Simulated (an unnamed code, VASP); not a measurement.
# Cross-check of C (undercooled, nearly rigid carbon at 4800 K) between VASP and the unnamed code

Aim: how closely do two programs agree when they are given the same cell, functional and k mesh? Of the first pair: The structure shown is the start of the unnamed-code relaxation below; VASP solves that cell, so the two are compared at the walk's first step.

Method: plane waves, with VASP 6.6.1 beside it; PBE, in the unnamed code.

## 1. The starting structure

The cell holds 160 atoms: 160 C. Cell: a = 11.042 Å, b = 11.339 Å, c = 11.215 Å, α = 91.2°, β = 90.6°, γ = 91.3°. As first built, before any earlier steps moved the atoms or strained the cell (in the runner's words): 160 atoms (160 C) placed at random at 1.8 g/cm^3, melted at 5500 K for 10 ps at fixed volume with the LCBOP (Los and Fasolino, Phys. Rev. B 68, 024107 (2003)). Snapshot at the end of a hold of 5 ps at 4800 K and fixed volume.

## 2. The unnamed code: relaxation, PBE

The unnamed code runs on its default PAW (the set named soft_2) files.

The two programs are compared at the cell with which this relaxation starts, whose forces are those of its first step.

input.yaml reads:

```yaml
crystal:
  lattice:
    - [11.04157, -0.12546, -0.0567]
    - [-0.12546, 11.33748, -0.11926]
    - [-0.0567, -0.11926, 11.21402]
  atoms:
    - { symbol: C, position: [0.6393, 0.89676, 0.49391] }
    - { symbol: C, position: [0.8692, 0.64583, 0.77905] }
    - { symbol: C, position: [0.39542, 0.31043, 0.05777] }
    - { symbol: C, position: [0.18866, 0.27131, 0.3392] }
    - { symbol: C, position: [0.9721, 0.75899, 0.19962] }
    - { symbol: C, position: [0.78276, 0.02394, 0.55768] }
    - { symbol: C, position: [0.90131, 0.13693, 0.27394] }
    - { symbol: C, position: [0.49136, 0.42977, 0.69078] }
    - { symbol: C, position: [0.79657, 0.16356, 0.84952] }
    - { symbol: C, position: [0.02348, 0.30734, 0.22886] }
    - { symbol: C, position: [0.83926, 0.76547, 0.8136] }
    - { symbol: C, position: [0.81878, 0.93125, 0.28457] }
    - { symbol: C, position: [0.02053, 0.2481, 0.86436] }
    - { symbol: C, position: [0.20517, 0.03051, 0.46835] }
    - { symbol: C, position: [0.16759, 0.55495, 0.19744] }
    - { symbol: C, position: [0.58423, 0.13806, 0.17175] }
    - { symbol: C, position: [0.24504, 0.56825, 0.9674] }
    - { symbol: C, position: [0.24538, 0.30106, 0.88968] }
    - { symbol: C, position: [0.31354, 0.11519, 0.05251] }
    - { symbol: C, position: [0.31724, 0.97314, 0.85291] }
    - { symbol: C, position: [0.14786, 0.59016, 0.50293] }
    - { symbol: C, position: [0.08027, 0.32731, 0.34176] }
    - { symbol: C, position: [0.92714, 0.57109, 0.50777] }
    - { symbol: C, position: [0.08878, 0.7884, 0.38336] }
    - { symbol: C, position: [0.84743, 0.83423, 0.05601] }
    - { symbol: C, position: [0.98944, 0.36597, 0.85396] }
    - { symbol: C, position: [0.25958, 0.29671, 0.44356] }
    - { symbol: C, position: [0.53045, 0.90375, 0.97067] }
    - { symbol: C, position: [0.8027, 0.23037, 0.64838] }
    - { symbol: C, position: [0.42743, 0.93915, 0.04532] }
[... 124 atom lines left out ...]
    - { symbol: C, position: [0.50896, 0.4688, 0.99962] }
    - { symbol: C, position: [0.28893, 0.86638, 0.34375] }
    - { symbol: C, position: [0.15056, 0.23044, 0.85169] }
    - { symbol: C, position: [0.73653, 0.78237, 0.88427] }
    - { symbol: C, position: [0.48139, 0.73159, 0.69936] }
    - { symbol: C, position: [0.67669, 0.56834, 0.73715] }
kpoints:
  mp_grid: { grid: [1, 1, 1] }
hamiltonian:
  xc: pbe
scf:
  occupations: { method: fermi_dirac, width: 0.05 }
output:
  forces: true
  eigenvalues: true
  stress: true
relax:
  f_tol: 0.05
  max_steps: 70
```

The run is started by

```sh
$ dft run input.yaml --threads 4 --pin off --max-ram 8192MiB --backend cpu --events-out ev --progress --plain --runs-dir out
```

Numbers of over 12 decimals in the logs are rounded to 6 here.

Output:

```text
Warning: output.stress: scf.convergence.dr2_threshold = 1e-7 eV (the SCF's general default) is looser than the 1.08e-8 eV advised for a printed stress (1e-10 eV for each atom of the cell: 160, of which 108 are counted). What an SCF threshold leaves in a stress goes as its square root, and in the free energy as the threshold itself, and one threshold admits the most on a small cell: [figures from the program's tests c [...]
Engine: dft, x86_64-unknown-linux-gnu
Pseudopotentials: kind: paw
Pseudopotential: C, paw, valence charge 4, recommended cutoff 420 eV (normal), C.paw
Functional definition: PBE
  parameter kappa = 0.804
  parameter beta = 0.066725
  exchange = pbe_x(kappa = kappa, mu = beta*pi^2/3)
  correlation = pbe_c(beta = beta)
Crystal: 160 atoms, lattice volume = 1403.439 Å³
Basis set: ecut = 420 eV, 27443 PW (Γ), exchange–correlation on 150×160×150 points (8 copies of the dense FFT grid, shifted against one another)
Bands: 480, of which v1, the nominal top of the filled ones, is band 320 counted from 1 (319 counted from 0)
Symmetry: 1 space group operations
Space group: P1 (ITA 1), of the structure as read, at distance tolerance 1.1e-4 Å
k-points: 1
Non-local potential: C, projectors of the file, l = 0: 2, l = 1: 2, l = 2: 1
PAW form: soft (Blöchl's): semilocal exchange-correlation on the pseudo side does not see the compensation charge
PAW one-centre angular grid: C, 110 points (default); XC on 64 Gauss nodes
Initial density: superposition of atomic densities (neutral atoms: chi_scale 0, normalization atom), corrected by the library's trained network
Initial wavefunctions: pseudopotential atomic-orbital guess
Functional: x = pbe(κ = 0.804, μ = 0.219515), c = pbe(β = 0.066725)
SCF iter   1: F=—  HF=-40002.891467 eV  |F-HF|=—  |Δ(HF+E_count)|=         —  Δρ=1.68e-2  dr2=8.15e0  ethr=1.77e-3  ⟨swp⟩=6.0  Hψ=2131  notcnv=0  defer=108
preconditioner: auto → LDOS  [insulator: Δε(μ)=0.281 eV  Ē_g=15.014 eV  σ=0.050 eV  W_gap=0.89  n_scr=326 (ndim 8)  ℏωp=25.1 eV  f_vac=0.107  D(μ)=4.64/eV (n_scr^D=6)  ε∞_Penn≈3.8  β→1.0]
SCF iter   2: F=—  HF=-40004.743553 eV  |F-HF|=—  |Δ(HF+E_count)|=    1.85e0  Δρ=2.31e-2  dr2=2.85e1  ethr=1.27e-3  ⟨swp⟩=3.0  Hψ=800  notcnv=0  defer=136  recentre
SCF iter   3: F=—  HF=-40001.818579 eV  |F-HF|=—  |Δ(HF+E_count)|=    2.92e0  Δρ=6.91e-3  dr2=1.48e0  ethr=1.27e-3  ⟨swp⟩=3.0  Hψ=592  notcnv=0  defer=136
SCF iter   4: F=—  HF=-40001.680826 eV  |F-HF|=—  |Δ(HF+E_count)|=   1.38e-1  Δρ=1.93e-3  dr2=1.22e-1  ethr=2.31e-4  ⟨swp⟩=2.0  Hψ=553  notcnv=0  defer=136
SCF iter   5: F=—  HF=-40001.661695 eV  |F-HF|=—  |Δ(HF+E_count)|=   1.91e-2  Δρ=6.60e-4  dr2=1.01e-2  ethr=1.91e-5  ⟨swp⟩=2.0  Hψ=554  notcnv=0  defer=136
SCF iter   6: F=—  HF=-40001.658889 eV  |F-HF|=—  |Δ(HF+E_count)|=   2.81e-3  Δρ=4.00e-4  dr2=4.08e-3  ethr=1.59e-6  ⟨swp⟩=2.0  Hψ=556  notcnv=0  defer=136
SCF iter   7: F=—  HF=-40001.658618 eV  |F-HF|=—  |Δ(HF+E_count)|=   2.71e-4  Δρ=2.00e-4  dr2=8.46e-4  ethr=6.37e-7  ⟨swp⟩=2.0  Hψ=602  notcnv=0  defer=136
SCF iter   8: F=—  HF=-40001.658539 eV  |F-HF|=—  |Δ(HF+E_count)|=   7.90e-5  Δρ=1.02e-4  dr2=2.04e-4  ethr=1.32e-7  ⟨swp⟩=2.0  Hψ=466  notcnv=0  defer=136
SCF iter   9: F=—  HF=-40001.658528 eV  |F-HF|=—  |Δ(HF+E_count)|=   1.08e-5  Δρ=5.75e-5  dr2=7.22e-5  ethr=3.18e-8  ⟨swp⟩=2.0  Hψ=553  notcnv=0  defer=136
SCF iter  10: F=-40001.658501 eV  HF=-40001.658522 eV  |F-HF|=2.08e-5  |Δ(HF+E_count)|=   5.56e-6  Δρ=3.27e-5  dr2=2.62e-5  ethr=9.77e-9  ⟨swp⟩=21.0  Hψ=3003  notcnv=0
SCF 1 converged in 10 iterations: F = -40001.658501 eV  dr2 = 2.62e-5
  greatest PAW one-centre occupation: 0.738 electrons in one spin orbital (limit 2), on the C atom at site 94 (counted from 0), in its partial waves of l = 0
relax step   1: F+E_penalty+E_count = -40001.65850137 eV  Δ(F+E_penalty+E_count) = +0.000e0 eV  max|allowed force component| = 2.524e0 eV/Å  Δτ_max = 0.0000 Å  (10 SCF iters, dr2 threshold 6.25e-5 eV, accepted)
Initial density: handed on by an earlier stage of this run
[...]
- { symbol: C, position: [0.458603, 0.594370, 0.241966] }
    - { symbol: C, position: [0.187291, 0.140806, 0.545858] }
    - { symbol: C, position: [0.388820, 0.743690, 0.099533] }
    - { symbol: C, position: [0.486925, 0.385527, 0.097747] }
    - { symbol: C, position: [0.716801, 0.839206, 0.230207] }
    - { symbol: C, position: [0.038257, 0.637507, 0.499162] }
    - { symbol: C, position: [0.034801, 0.842702, 0.595407] }
    - { symbol: C, position: [0.081036, 0.352456, 0.141472] }
    - { symbol: C, position: [0.133934, 0.468292, 0.135165] }
    - { symbol: C, position: [0.756331, 0.719841, 0.190425] }
    - { symbol: C, position: [0.827319, 0.778542, 0.516031] }
    - { symbol: C, position: [0.552825, 0.409194, 0.208581] }
    - { symbol: C, position: [0.181224, 0.815165, 0.309614] }
    - { symbol: C, position: [0.860445, 0.763921, 0.125265] }
    - { symbol: C, position: [0.057859, 0.414478, 0.421298] }
    - { symbol: C, position: [0.048589, 0.044487, 0.661190] }
    - { symbol: C, position: [0.391054, 0.886898, 0.279666] }
    - { symbol: C, position: [0.276514, 0.410788, 0.464528] }
    - { symbol: C, position: [0.067093, 0.757457, 0.131437] }
    - { symbol: C, position: [0.639404, 0.881621, 0.031951] }
    - { symbol: C, position: [0.276674, 0.822233, 0.103649] }
    - { symbol: C, position: [0.654914, 0.582358, 0.855704] }
    - { symbol: C, position: [0.233684, 0.894728, 0.00910264] }
    - { symbol: C, position: [0.516928, 0.759027, 0.908614] }
[...]
- { symbol: C, position: [0.572215, 0.508209, 0.915653] }
    - { symbol: C, position: [0.321727, 0.990598, 0.983554] }
    - { symbol: C, position: [0.510770, 0.456997, 0.999886] }
    - { symbol: C, position: [0.283945, 0.879351, 0.345025] }
    - { symbol: C, position: [0.148943, 0.222116, 0.867287] }
    - { symbol: C, position: [0.736004, 0.777578, 0.865983] }
    - { symbol: C, position: [0.481068, 0.674460, 0.691369] }
    - { symbol: C, position: [0.682548, 0.568204, 0.727939] }
```

Wall time 4.8 min (4 threads of Intel Xeon 6975P-C (Granite Rapids), shared host); peak memory 2.1 GiB.

Reading the cycles: dr2 is the Hartree energy of the density residual (eV), the measure of convergence; HF is the Harris–Foulkes estimate of the energy, which meets the free energy F at convergence.

## 3. VASP: single point, PBE, start cell, pair 1

The same cell, functional, mesh and smearing now go to VASP, with its own data sets.

Lines of VASP's logs that name or quote its potential files are left out.

INCAR reads:

```
SYSTEM = C
PREC = Accurate
ENCUT = 520
EDIFF = 1E-06
NELM = 120
ISMEAR = -1
SIGMA = 0.05
LREAL = Auto
ALGO = Normal
GGA = PE
NBANDS = 432
LORBIT = 11
LWAVE = .FALSE.
LCHARG = .FALSE.
ISIF = 2
LASPH = .TRUE.
GGA_COMPAT = .FALSE.
EFERMI = MIDGAP
```

POSCAR reads:

```
C
1.0
   11.0415700000     -0.1254600000     -0.0567000000
   -0.1254600000     11.3374800000     -0.1192600000
   -0.0567000000     -0.1192600000     11.2140200000
C
160
Direct
    0.6393033088      0.8967610512      0.4939081811
    0.8691968442      0.6458277483      0.7790520151
    0.3954167932      0.3104304244      0.0577707249
    0.1886570859      0.2713055683      0.3391961811
    0.9721028500      0.7589928830      0.1996193803
    0.7827622275      0.0239395613      0.5576802655
    0.9013130873      0.1369306464      0.2739369825
    0.4913600472      0.4297717297      0.6907794610
    0.7965704280      0.1635594399      0.8495233326
    0.0234781127      0.3073381274      0.2288639002
    0.8392617623      0.7654720665      0.8136044292
    0.8187757877      0.9312529378      0.2845710827
    0.0205257206      0.2481026431      0.8643601964
    0.2051685617      0.0305090472      0.4683486891
    0.1675866057      0.5549533054      0.1974390889
    0.5842338962      0.1380624895      0.1717485250
    0.2450416238      0.5682493166      0.9674018125
    0.2453832466      0.3010624339      0.8896825524
    0.3135359613      0.1151929896      0.0525070764
    0.3172419966      0.9731368139      0.8529094756
    0.1478555697      0.5901601925      0.5029298963
    0.0802731458      0.3273063486      0.3417584455
    0.9271361927      0.5710859479      0.5077729781
    0.0887780267      0.7883989289      0.3833556718
    0.8474282950      0.8342328770      0.0560137932
    0.9894366696      0.3659700594      0.8539619734
    0.2595804223      0.2967119737      0.4435611921
    0.5304518568      0.9037469587      0.9706739851
    0.8026997763      0.2303715594      0.6483836474
    0.4274297858      0.9391531812      0.0453217202
[... 124 atom lines left out ...]
    0.5089578454      0.4687962948      0.9996207030
    0.2889341250      0.8663781693      0.3437488809
    0.1505583936      0.2304357821      0.8516855180
    0.7365342096      0.7823664607      0.8842740171
    0.4813934242      0.7315912683      0.6993606737
    0.6766882012      0.5683370700      0.7371529657
```

KPOINTS reads:

```
Automatic mesh
0
Gamma
1 1 1
0 0 0
```

Potentials, in the order of the species: C (PBE family, release 64).

The run is started by

```sh
$ export OMP_NUM_THREADS=3
$ mpirun -np 1 vasp_gam
```

Output:

```text
[banner, memory and clock lines left out]
running    1 mpi-ranks, on    1 nodes
[...]
Offloading initialized ...    1 GPUs detected
[...]
LDA part: xc-table for (Slater+PW92), standard interpolation
 POSCAR, INCAR and KPOINTS ok, starting setup
[...]
entering main loop
       N       E                     dE             d eps       ncg     rms          rms(c)
DAV:   1     0.476263403302E+04    0.47626E+04   -0.37689E+05   864   0.148E+03
DAV:   2    -0.980841977600E+03   -0.57435E+04   -0.53975E+04  1096   0.350E+02
DAV:   3    -0.142856622915E+04   -0.44772E+03   -0.43541E+03  1024   0.972E+01
DAV:   4    -0.144177608139E+04   -0.13210E+02   -0.13117E+02  1064   0.177E+01
[...]
DAV:  18    -0.132670717784E+04   -0.11004E-04   -0.36401E-05   912   0.114E-02    0.116E-02
DAV:  19    -0.132670717918E+04   -0.13380E-05   -0.15864E-05   904   0.709E-03    0.593E-03
DAV:  20    -0.132670717876E+04    0.41949E-06   -0.32128E-06   744   0.306E-03
   1 F= -.13267072E+04 E0= -.13266385E+04  d E =-.137371E+00
```

OUTCAR, selected parts (step 3):

```text
  FREE ENERGIE OF THE ION-ELECTRON SYSTEM (eV)
  ---------------------------------------------------
  free  energy   TOTEN  =     -1326.7071787578 eV

  energy  without entropy=    -1326.5698079447  energy(sigma->0) =    -1326.63849335
```

The run ends at a pressure of 30.14 GPa, with forces up to 2.9 eV/Å.

## 4. Comparison

Known differences besides the potentials themselves: the cutoff is 420 eV in the unnamed code and 520 eV in VASP (PREC = Accurate, projectors in real space). Total energies have different zeros and are not compared.

Forces on 10 of the 160 atoms, those with the largest forces and the largest differences (eV/Å; atoms numbered as in POSCAR):

| atom | unnamed code x, y, z | VASP x, y, z |
| --- | --- | --- |
| C14 | -1.771, 1.328, 0.143 | -1.798, 1.404, 0.191 |
| C32 | -1.395, -0.892, -1.415 | -1.469, -0.888, -1.448 |
| C39 | 1.875, 0.000, 0.257 | 1.974, -0.040, 0.266 |
| C71 | 1.797, 0.922, 1.060 | 1.818, 0.945, 1.074 |
| C95 | 0.272, 0.275, -1.823 | 0.279, 0.279, -1.967 |
| C146 | -0.721, -1.573, 1.581 | -0.732, -1.589, 1.598 |
| C150 | 1.410, 0.154, 1.992 | 1.474, 0.146, 2.033 |
| C151 | -0.107, 0.724, 2.086 | -0.115, 0.725, 2.115 |
| C152 | 1.197, 0.342, 2.524 | 1.195, 0.335, 2.611 |
| C153 | 1.640, 0.324, -0.622 | 1.735, 0.362, -0.643 |

The forces differ by 23 meV/Å r.m.s., which is 3.3 % of the r.m.s. force of 0.699 eV/Å (both taken over all components).

## 5. The unnamed code: relaxation, PBE

This run makes the geometry at which the two programs are then compared.

The structure compared here is the end of the unnamed-code relaxation.

This is the run of step 2 again, met here at its other cell.

## 6. VASP: single point, PBE, relaxed atoms in a fixed cell, pair 2

The same cell, functional, mesh and smearing now go to VASP, with its own data sets.

INCAR, as its differences from that of step 3:

```diff
@@ -2,3 +2,3 @@
 PREC = Accurate
-ENCUT = 520
+ENCUT = 600
 EDIFF = 1E-06
```

POSCAR reads:

```
C
1.0
   11.0415700000     -0.1254600000     -0.0567000000
   -0.1254600000     11.3374800000     -0.1192600000
   -0.0567000000     -0.1192600000     11.2140200000
C
160
Direct
    0.6294200000      0.9110000000      0.5087800000
    0.8767800000      0.6434300000      0.7626500000
    0.3908900000      0.3009000000      0.0709300000
    0.1843800000      0.2587900000      0.3337400000
    0.9681800000      0.7733600000      0.1965000000
    0.7863800000      0.0417100000      0.5590500000
    0.9122700000      0.1128600000      0.2857500000
    0.4749000000      0.4508900000      0.6864200000
    0.7817200000      0.1753600000      0.8770300000
    0.0035600000      0.2979200000      0.2275400000
    0.8428800000      0.7617500000      0.8009900000
    0.8022500000      0.9027300000      0.3044100000
    0.0196700000      0.2440000000      0.8952700000
    0.1871900000      0.0472500000      0.4636200000
    0.1571900000      0.5576900000      0.2119400000
    0.6230400000      0.1263900000      0.1581000000
    0.2463600000      0.5682200000      0.9755600000
    0.2443900000      0.3035000000      0.8978700000
    0.2922600000      0.1110200000      0.0417000000
    0.3345500000      0.9666600000      0.8477200000
    0.1557200000      0.5933800000      0.4901600000
    0.0734000000      0.3157900000      0.3397400000
    0.9299200000      0.5754700000      0.4973400000
    0.0829100000      0.7936500000      0.3808500000
    0.8494500000      0.8373400000      0.0333300000
    0.9914100000      0.3609800000      0.8728500000
    0.2694200000      0.2946800000      0.4296400000
    0.5315300000      0.8947000000      0.9566500000
    0.8077100000      0.2508200000      0.6695500000
    0.4416500000      0.9588100000      0.0468300000
[... 124 atom lines left out ...]
    0.5107700000      0.4570000000      0.9998900000
    0.2839400000      0.8793500000      0.3450300000
    0.1489400000      0.2221200000      0.8672900000
    0.7360000000      0.7775800000      0.8659800000
    0.4810700000      0.6744600000      0.6913700000
    0.6825500000      0.5682000000      0.7279400000
```

KPOINTS is that of step 3.

Output:

```text
[... set-up lines as in an earlier step ...]
 entering main loop
       N       E                     dE             d eps       ncg     rms          rms(c)
DAV:   1     0.498430557873E+04    0.49843E+04   -0.40565E+05   864   0.165E+03
DAV:   2    -0.942382431912E+03   -0.59267E+04   -0.55948E+04  1096   0.361E+02
DAV:   3    -0.141554956252E+04   -0.47317E+03   -0.45709E+03  1040   0.992E+01
DAV:   4    -0.143062218254E+04   -0.15073E+02   -0.14928E+02  1064   0.188E+01
[...]
DAV:  19    -0.133805556916E+04    0.32823E-05   -0.23656E-05   944   0.916E-03    0.845E-03
DAV:  20    -0.133805556705E+04    0.21100E-05   -0.59320E-06   936   0.436E-03    0.353E-03
DAV:  21    -0.133805556654E+04    0.51762E-06   -0.13910E-06   632   0.220E-03
   1 F= -.13380556E+04 E0= -.13379814E+04  d E =-.148375E+00
```

OUTCAR, selected parts (step 6):

```text
  FREE ENERGIE OF THE ION-ELECTRON SYSTEM (eV)
  ---------------------------------------------------
  free  energy   TOTEN  =     -1338.0555665371 eV

  energy  without entropy=    -1337.9071917044  energy(sigma->0) =    -1337.98137912
```

The run ends at a pressure of 12.08 GPa, with forces up to 0.089 eV/Å.

## 7. Comparison

What differs besides the data sets and the points named for the pairs above, as far as they apply: the cutoff is 420 eV in the unnamed code and 600 eV in VASP (PREC = Accurate, projectors in real space). Total energies have different zeros and are not compared.

The two programs side by side:

| quantity | unnamed code | VASP | difference |
| --- | --- | --- | --- |
| pressure (GPa) | 12.08 | 12.08 | 0.00 |
| gap on the k mesh (eV) | 0.133 | 0.132 | 0.000 |

Forces on 7 of the 160 atoms, those with the largest forces and the largest differences (eV/Å; atoms numbered as in POSCAR):

| atom | unnamed code x, y, z | VASP x, y, z |
| --- | --- | --- |
| C14 | -0.017, 0.031, 0.019 | -0.035, 0.056, 0.032 |
| C39 | -0.009, -0.022, 0.007 | 0.066, -0.054, 0.019 |
| C44 | 0.016, -0.031, -0.026 | 0.030, -0.060, -0.042 |
| C95 | 0.013, 0.046, -0.019 | 0.020, 0.039, -0.077 |
| C144 | -0.009, 0.002, 0.010 | -0.073, -0.009, -0.031 |
| C153 | -0.005, 0.019, -0.001 | 0.054, 0.036, -0.017 |
| C155 | 0.001, -0.024, -0.001 | 0.003, -0.054, 0.045 |

The forces differ by 18 meV/Å r.m.s., which is 88.7 % of the r.m.s. force of 0.020 eV/Å (both taken over all components). A gap on the mesh is an upper bound, since the band edges may lie between its points.

## 8. Summary of results

```
r.m.s. force difference (single point, PBE, start cell, pair 1)                    : 3.3 % of the r.m.s. force
r.m.s. force difference (single point, PBE, relaxed atoms in a fixed cell, pair 2) : 18 meV/Å
```

The r.m.s. force difference is 18 meV/Å (single point, PBE, relaxed atoms in a fixed cell, pair 2), beyond the 12 meV/Å picked in this series as the mark of a large difference. What causes the difference of the single point, PBE, start cell, pair 1 pair stays open here. What causes the difference of the single point, PBE, relaxed atoms in a fixed cell, pair 2 pair stays open here. How closely two codes agree says nothing of how well the functional describes the real material.

[Lines on the potential files, build, host, timing and source positions are cut from VASP's logs without a mark.]

[Logs are printed without paths, hosts, clocks, repeated set-up lines and the standing remarks that a program may print on its own settings, such as how far it seeks lower states.]

[Hosts, paths, dates, database ids (printed as entryN), source tags and the programs' standing remarks are cut or masked in the printed files.]

[VASP runs that did not converge can be left out without a line of their own.]
